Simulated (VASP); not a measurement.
# ScB12 (Fm-3m) in VASP: single point with r2SCAN

Aim: the single point of ScB12 with r2SCAN.

Everything below comes from runs of VASP 6.6.1. Logs are shortened: lines on timing, memory, paths and dates and some standing lists are left out, and cuts for length are marked.

## 1. Starting point

Symmetry: Fm-3m, No. 225, cubic system. Conventional cell: a = 7.402 Å, b = 7.402 Å, c = 7.402 Å, α = 90.00°, β = 90.00°, γ = 90.00°. Sc (site symmetry m-3m) has 24 B at 2.75 Å as nearest neighbours. B (site symmetry mm2) is surrounded by 5 B at 1.71 to 1.76 Å.

## 2. Single point, r2SCAN

POSCAR reads:

```
ScB12
1.0
    0.0000000000      3.7010000000      3.7010000000
    3.7010000000      0.0000000000      3.7010000000
    3.7010000000      3.7010000000      0.0000000000
Sc B
1 12
Direct
    0.0000000000      0.0000000000      0.0000000000
    0.8370000000      0.5000000000      0.5000000000
    0.8370000000      0.5000000000      0.1630000000
    0.5000000000      0.8370000000      0.1630000000
    0.5000000000      0.8370000000      0.5000000000
    0.1630000000      0.5000000000      0.5000000000
    0.5000000000      0.1630000000      0.5000000000
    0.5000000000      0.1630000000      0.8370000000
    0.1630000000      0.5000000000      0.8370000000
    0.1630000000      0.8370000000      0.5000000000
    0.5000000000      0.5000000000      0.8370000000
    0.5000000000      0.5000000000      0.1630000000
    0.8370000000      0.1630000000      0.5000000000
```

INCAR.step1 reads:

```
SYSTEM = ScB12
  ALGO = Normal
  EDIFF = 1E-4
  ENCUT = 520
  GGA = PE
  ISMEAR = 0
  LASPH = .TRUE.
  LCHARG = .FALSE.
  LREAL = .FALSE.
  LWAVE = .TRUE.
  NBANDS = 36
  NELM = 60
  PREC = Accurate
  SIGMA = 0.1
```

INCAR.step2 reads:

```
SYSTEM = ScB12
  ALGO = Normal
  EDIFF = 1E-7
  ENCUT = 520
  ISIF = 2
  ISMEAR = 0
  ISTART = 1
  LASPH = .TRUE.
  LCHARG = .FALSE.
  LMIXTAU = .TRUE.
  LREAL = .FALSE.
  LWAVE = .FALSE.
  METAGGA = R2SCAN
  NBANDS = 36
  NELM = 60
  PREC = Accurate
  SIGMA = 0.1
```

KPOINTS reads:

```
k-points
0
G
  4 4 4
  0 0 0
```

Potentials or basis: VASP PAW PBE potentials, release 64 (Sc_sv, B).

Run with:

```sh
cat potpaw_PBE.64/Sc_sv/POTCAR potpaw_PBE.64/B/POTCAR > POTCAR
cp INCAR.step1 INCAR
mpirun -np 1 vasp_std > vasp.out
cp INCAR.step2 INCAR
mpirun -np 1 vasp_std > vasp.out
```

OUTCAR:

```text
SYSTEM = ScB12
   EDIFF = 1E-7
   ENCUT = 520
   ISIF = 2
   ISMEAR = 0
   ISTART = 1
   LASPH = .TRUE.
   LREAL = .FALSE.
   METAGGA = R2SCAN
   NELM = 60
   PREC = Accurate

 ion  position               nearest neighbor table
   1  0.000  0.000  0.000-   3 2.75   4 2.75   8 2.75   9 2.75  10 2.75  13 2.75   2 2.75   5 2.75
                             6 2.75   7 2.75  10 2.75  13 2.75   2 2.75   3 2.75   6 2.75   9 2.75
   2  0.837  0.500  0.500-   6 1.71   5 1.76   3 1.76  11 1.76  13 1.76   1 2.75   1 2.75
   3  0.837  0.500  0.163-   9 1.71   4 1.76   2 1.76  12 1.76  13 1.76   1 2.75   1 2.75
   4  0.500  0.837  0.163-   8 1.71   5 1.76   3 1.76  10 1.76  12 1.76   1 2.75   1 2.75
   5  0.500  0.837  0.500-   7 1.71   4 1.76   2 1.76  10 1.76  11 1.76   1 2.75   1 2.75
   6  0.163  0.500  0.500-   2 1.71   7 1.76   9 1.76  10 1.76  12 1.76   1 2.75   1 2.75
   7  0.500  0.163  0.500-   5 1.71   6 1.76   8 1.76  12 1.76  13 1.76   1 2.75   1 2.75
   8  0.500  0.163  0.837-   4 1.71   7 1.76   9 1.76  11 1.76  13 1.76   1 2.75   1 2.75
   9  0.163  0.500  0.837-   3 1.71   6 1.76   8 1.76  10 1.76  11 1.76   1 2.75   1 2.75
  10  0.163  0.837  0.500-  13 1.71   5 1.76   6 1.76   9 1.76   4 1.76   1 2.75   1 2.75
  11  0.500  0.500  0.837-  12 1.71   5 1.76   8 1.76   9 1.76   2 1.76   1 2.75   1 2.75
  12  0.500  0.500  0.163-  11 1.71   4 1.76   6 1.76   7 1.76   3 1.76   1 2.75   1 2.75
  13  0.837  0.163  0.500-  10 1.71   3 1.76   7 1.76   8 1.76   2 1.76   1 2.75   1 2.75

  LATTYP: Found a face centered cubic cell.
 ALAT       =     7.4020000000

  Lattice vectors:

 A1 = (   0.0000000000,   3.7010000000,   3.7010000000)
 A2 = (   3.7010000000,   0.0000000000,   3.7010000000)
 A3 = (   3.7010000000,   3.7010000000,   0.0000000000)

Analysis of symmetry for initial positions (statically):
=====================================================================
 Subroutine PRICEL returns:
 Original cell was already a primitive cell.

 Routine SETGRP: Setting up the symmetry group for a
 face centered cubic supercell.

 Subroutine GETGRP returns: Found 48 space group operations
 (whereof 48 operations were pure point group operations)
 out of a pool of 48 trial point group operations.

The static configuration has the point symmetry O_h .

Analysis of symmetry for dynamics (positions and initial velocities):
=====================================================================
 Subroutine PRICEL returns:
 Original cell was already a primitive cell.

 Routine SETGRP: Setting up the symmetry group for a
 face centered cubic supercell.

 Subroutine GETGRP returns: Found 48 space group operations
 (whereof 48 operations were pure point group operations)
[... 126 lines left out ...]
     AMIX     =   0.40;   BMIX     =  1.00
     AMIX_MAG =   1.60;   BMIX_MAG =  1.00
  volume/ion in A,a.u.               =       7.80        52.63
  Fermi-wavevector in a.u.,A,eV,Ry     =   1.267005  2.394292 21.841459  1.605302
  Thomas-Fermi vector in A             =   2.400176
   LORBIT       =      0    0 simple, 1 ext, 2 COOP (PROOUT), +10 PAW based schemes
   METAGGA = R2SCAN    functional components
   LHFCALC =     F    Hartree Fock is set to
   AEXX    =    0.0000 exact exchange contribution
   IVDW    =     0    specifies the selected vdW correction
   LEPSILON=     F    determine dielectric tensor
   LRPA    =     F    only Hartree local field effects (RPA)
 non-spin polarized calculation
 Gauss-broadening in eV      SIGMA  =   0.10
  energy-cutoff  :      520.00
  volume of cell :      101.39
 maximum number of plane-waves:      2764
 NGX is ok and might be reduce to    40
   NGX = 19   NGY = 19   NGZ = 19

 number of electron      47.0000003 magnetization

 Free energy of the ion-electron system (eV)
  ---------------------------------------------------
  ext. energy  EPLUGINS =         0.00000000
  ---------------------------------------------------
  free energy    TOTEN  =      -102.25739860 eV

  energy without entropy =     -102.22389292  energy(sigma->0) =     -102.24064576

 E-fermi :   6.4365     XC(G=0): -12.5249

 val. band max:        6.4086512009   @ k =   0.5000   0.2500   0.0000
 cond. band min:       6.5011590079   @ k =   0.5000   0.2500   0.0000
 fundamental gap:      0.0925078070
 Fermi energy:         6.4364925393

 k-point     1 :       0.0000    0.0000    0.0000
  band No.  band energies     occupation
      1     -45.7102      2.00000
      2     -23.3788      2.00000
      3     -23.3788      2.00000
      4     -23.3788      2.00000
      5      -9.8433      2.00000
      6      -4.3487      2.00000
[... 293 lines left out ...]
     34      12.2795      0.00000
     35      12.2795      0.00000
 [bands above 35 left out]

------------------------ aborting loop because EDIFF is reached ----------------------------------------

  FORCE on cell =-STRESS in cart. coord.  units (eV):
  Direction    XX          YY          ZZ          XY          YZ          ZX
  --------------------------------------------------------------------------------------
  -------------------------------------------------------------------------------------
  Total        0.3115589      0.3115589      0.3115589     -0.0000000      0.0000000     -0.0000000
  in kB        4.9233814      4.9233814      4.9233814     -0.0000000      0.0000000     -0.0000000
  external PRESSURE =       4.9233814 kB  Pullay stress =       0.0000000 kB

 VOLUME and BASIS-vectors are now :
 -----------------------------------------------------------------------------
  energy-cutoff  :      520.00
  volume of cell :      101.39
      direct lattice vectors                 reciprocal lattice vectors
     0.000000000  3.701000000  3.701000000    -0.135098622  0.135098622  0.135098622
     3.701000000  0.000000000  3.701000000     0.135098622 -0.135098622  0.135098622
     3.701000000  3.701000000  0.000000000     0.135098622  0.135098622 -0.135098622

 POSITION                                       TOTAL-FORCE (eV/Angst)
 -----------------------------------------------------------------------------------
      0.00000      0.00000      0.00000         0.000000      0.000000      0.000000
      3.70100      4.94824      4.94824        -0.000000      0.240546      0.240546
      2.45376      3.70100      4.94824        -0.240546      0.000000      0.240546
      3.70100      2.45376      4.94824         0.000000     -0.240546      0.240546
      4.94824      3.70100      4.94824         0.240546      0.000000      0.240546
      3.70100      2.45376      2.45376         0.000000     -0.240546     -0.240546
      2.45376      3.70100      2.45376        -0.240546      0.000000     -0.240546
      3.70100      4.94824      2.45376         0.000000      0.240546     -0.240546
      4.94824      3.70100      2.45376         0.240546      0.000000     -0.240546
      4.94824      2.45376      3.70100         0.240546     -0.240546      0.000000
      4.94824      4.94824      3.70100         0.240546      0.240546      0.000000
      2.45376      2.45376      3.70100        -0.240546     -0.240546     -0.000000
      2.45376      4.94824      3.70100        -0.240546      0.240546      0.000000
 -----------------------------------------------------------------------------------
    total drift:                               -0.000000      0.000000      0.000000

  FREE ENERGIE OF THE ION-ELECTRON SYSTEM (eV)
  ---------------------------------------------------
  free  energy   TOTEN  =      -102.2573986041 eV

  energy  without entropy=     -102.2238929164  energy(sigma->0) =     -102.24064576
```

OUTCAR.step1:

```text
SYSTEM = ScB12
   EDIFF = 1E-4
   ENCUT = 520
   GGA = PE
   ISMEAR = 0
[... 553 lines left out ...]
      4.94824      2.45376      3.70100         0.232077     -0.232077      0.000000
      4.94824      4.94824      3.70100         0.232077      0.232077     -0.000000
      2.45376      2.45376      3.70100        -0.232077     -0.232077      0.000000
      2.45376      4.94824      3.70100        -0.232077      0.232077      0.000000
 -----------------------------------------------------------------------------------
    total drift:                               -0.000000      0.000000      0.000000

  FREE ENERGIE OF THE ION-ELECTRON SYSTEM (eV)
  ---------------------------------------------------
  free  energy   TOTEN  =       -89.2849042236 eV

  energy  without entropy=      -89.2513142525  energy(sigma->0) =      -89.26810924
```

OSZICAR.step1:

```text
N       E                     dE             d eps       ncg     rms          rms(c)
DAV:   1     0.322086000198E+03    0.32209E+03   -0.19543E+04   576   0.124E+03
DAV:   2    -0.626962536635E+02   -0.38478E+03   -0.36106E+03   592   0.361E+02
DAV:   3    -0.967664198967E+02   -0.34070E+02   -0.31490E+02   848   0.931E+01
DAV:   4    -0.981435340645E+02   -0.13771E+01   -0.13550E+01   912   0.211E+01
DAV:   5    -0.981564724608E+02   -0.12938E-01   -0.12885E-01   776   0.196E+00    0.137E+01
DAV:   6    -0.901092368724E+02    0.80472E+01   -0.11612E+01   892   0.232E+01    0.672E+00
DAV:   7    -0.894512822485E+02    0.65795E+00   -0.37536E+00   900   0.118E+01    0.322E+00
DAV:   8    -0.901075470617E+02   -0.65626E+00   -0.41678E+00   844   0.255E+01    0.445E+00
DAV:   9    -0.892974377468E+02    0.81011E+00   -0.85631E-01   788   0.989E+00    0.110E+00
DAV:  10    -0.893065524851E+02   -0.91147E-02   -0.20009E-01   868   0.424E+00    0.722E-01
DAV:  11    -0.892851464464E+02    0.21406E-01   -0.70041E-02   828   0.286E+00    0.122E-01
DAV:  12    -0.892849949746E+02    0.15147E-03   -0.17875E-03   816   0.298E-01    0.516E-02
DAV:  13    -0.892848920808E+02    0.10289E-03   -0.17717E-04   580   0.144E-01    0.174E-02
DAV:  14    -0.892849042236E+02   -0.12143E-04   -0.62645E-05   468   0.745E-02
   1 F= -.89284904E+02 E0= -.89268109E+02  d E =-.335900E-01
```

Run time: 75 s. Hardware: 1 thread of Intel Xeon 6975P-C (Granite Rapids), shared host; peak memory 0.25 GiB.

Results:

```
Free energy            : -102.2574 eV
Pressure               : 0.5 GPa
Largest force          : 0.340 eV/Å
Band gap on the k mesh : none (metal or under the smearing width)
```

Forces in eV/Å, atoms in the order of the input:
```
Sc   0.000  0.000  0.000
B    0.000  0.241  0.241
B   -0.241  0.000  0.241
B    0.000 -0.241  0.241
B    0.241  0.000  0.241
B    0.000 -0.241 -0.241
B   -0.241  0.000 -0.241
B    0.000  0.241 -0.241
B    0.241  0.000 -0.241
B    0.241 -0.241  0.000
B    0.241  0.241  0.000
B   -0.241 -0.241  0.000
B   -0.241  0.241  0.000
```

Caveat: the k mesh is coarse (spacing up to 0.37 Å⁻¹), so the values aren't converged; the PAW data sets were made with another functional, which shifts forces and pressure a little.
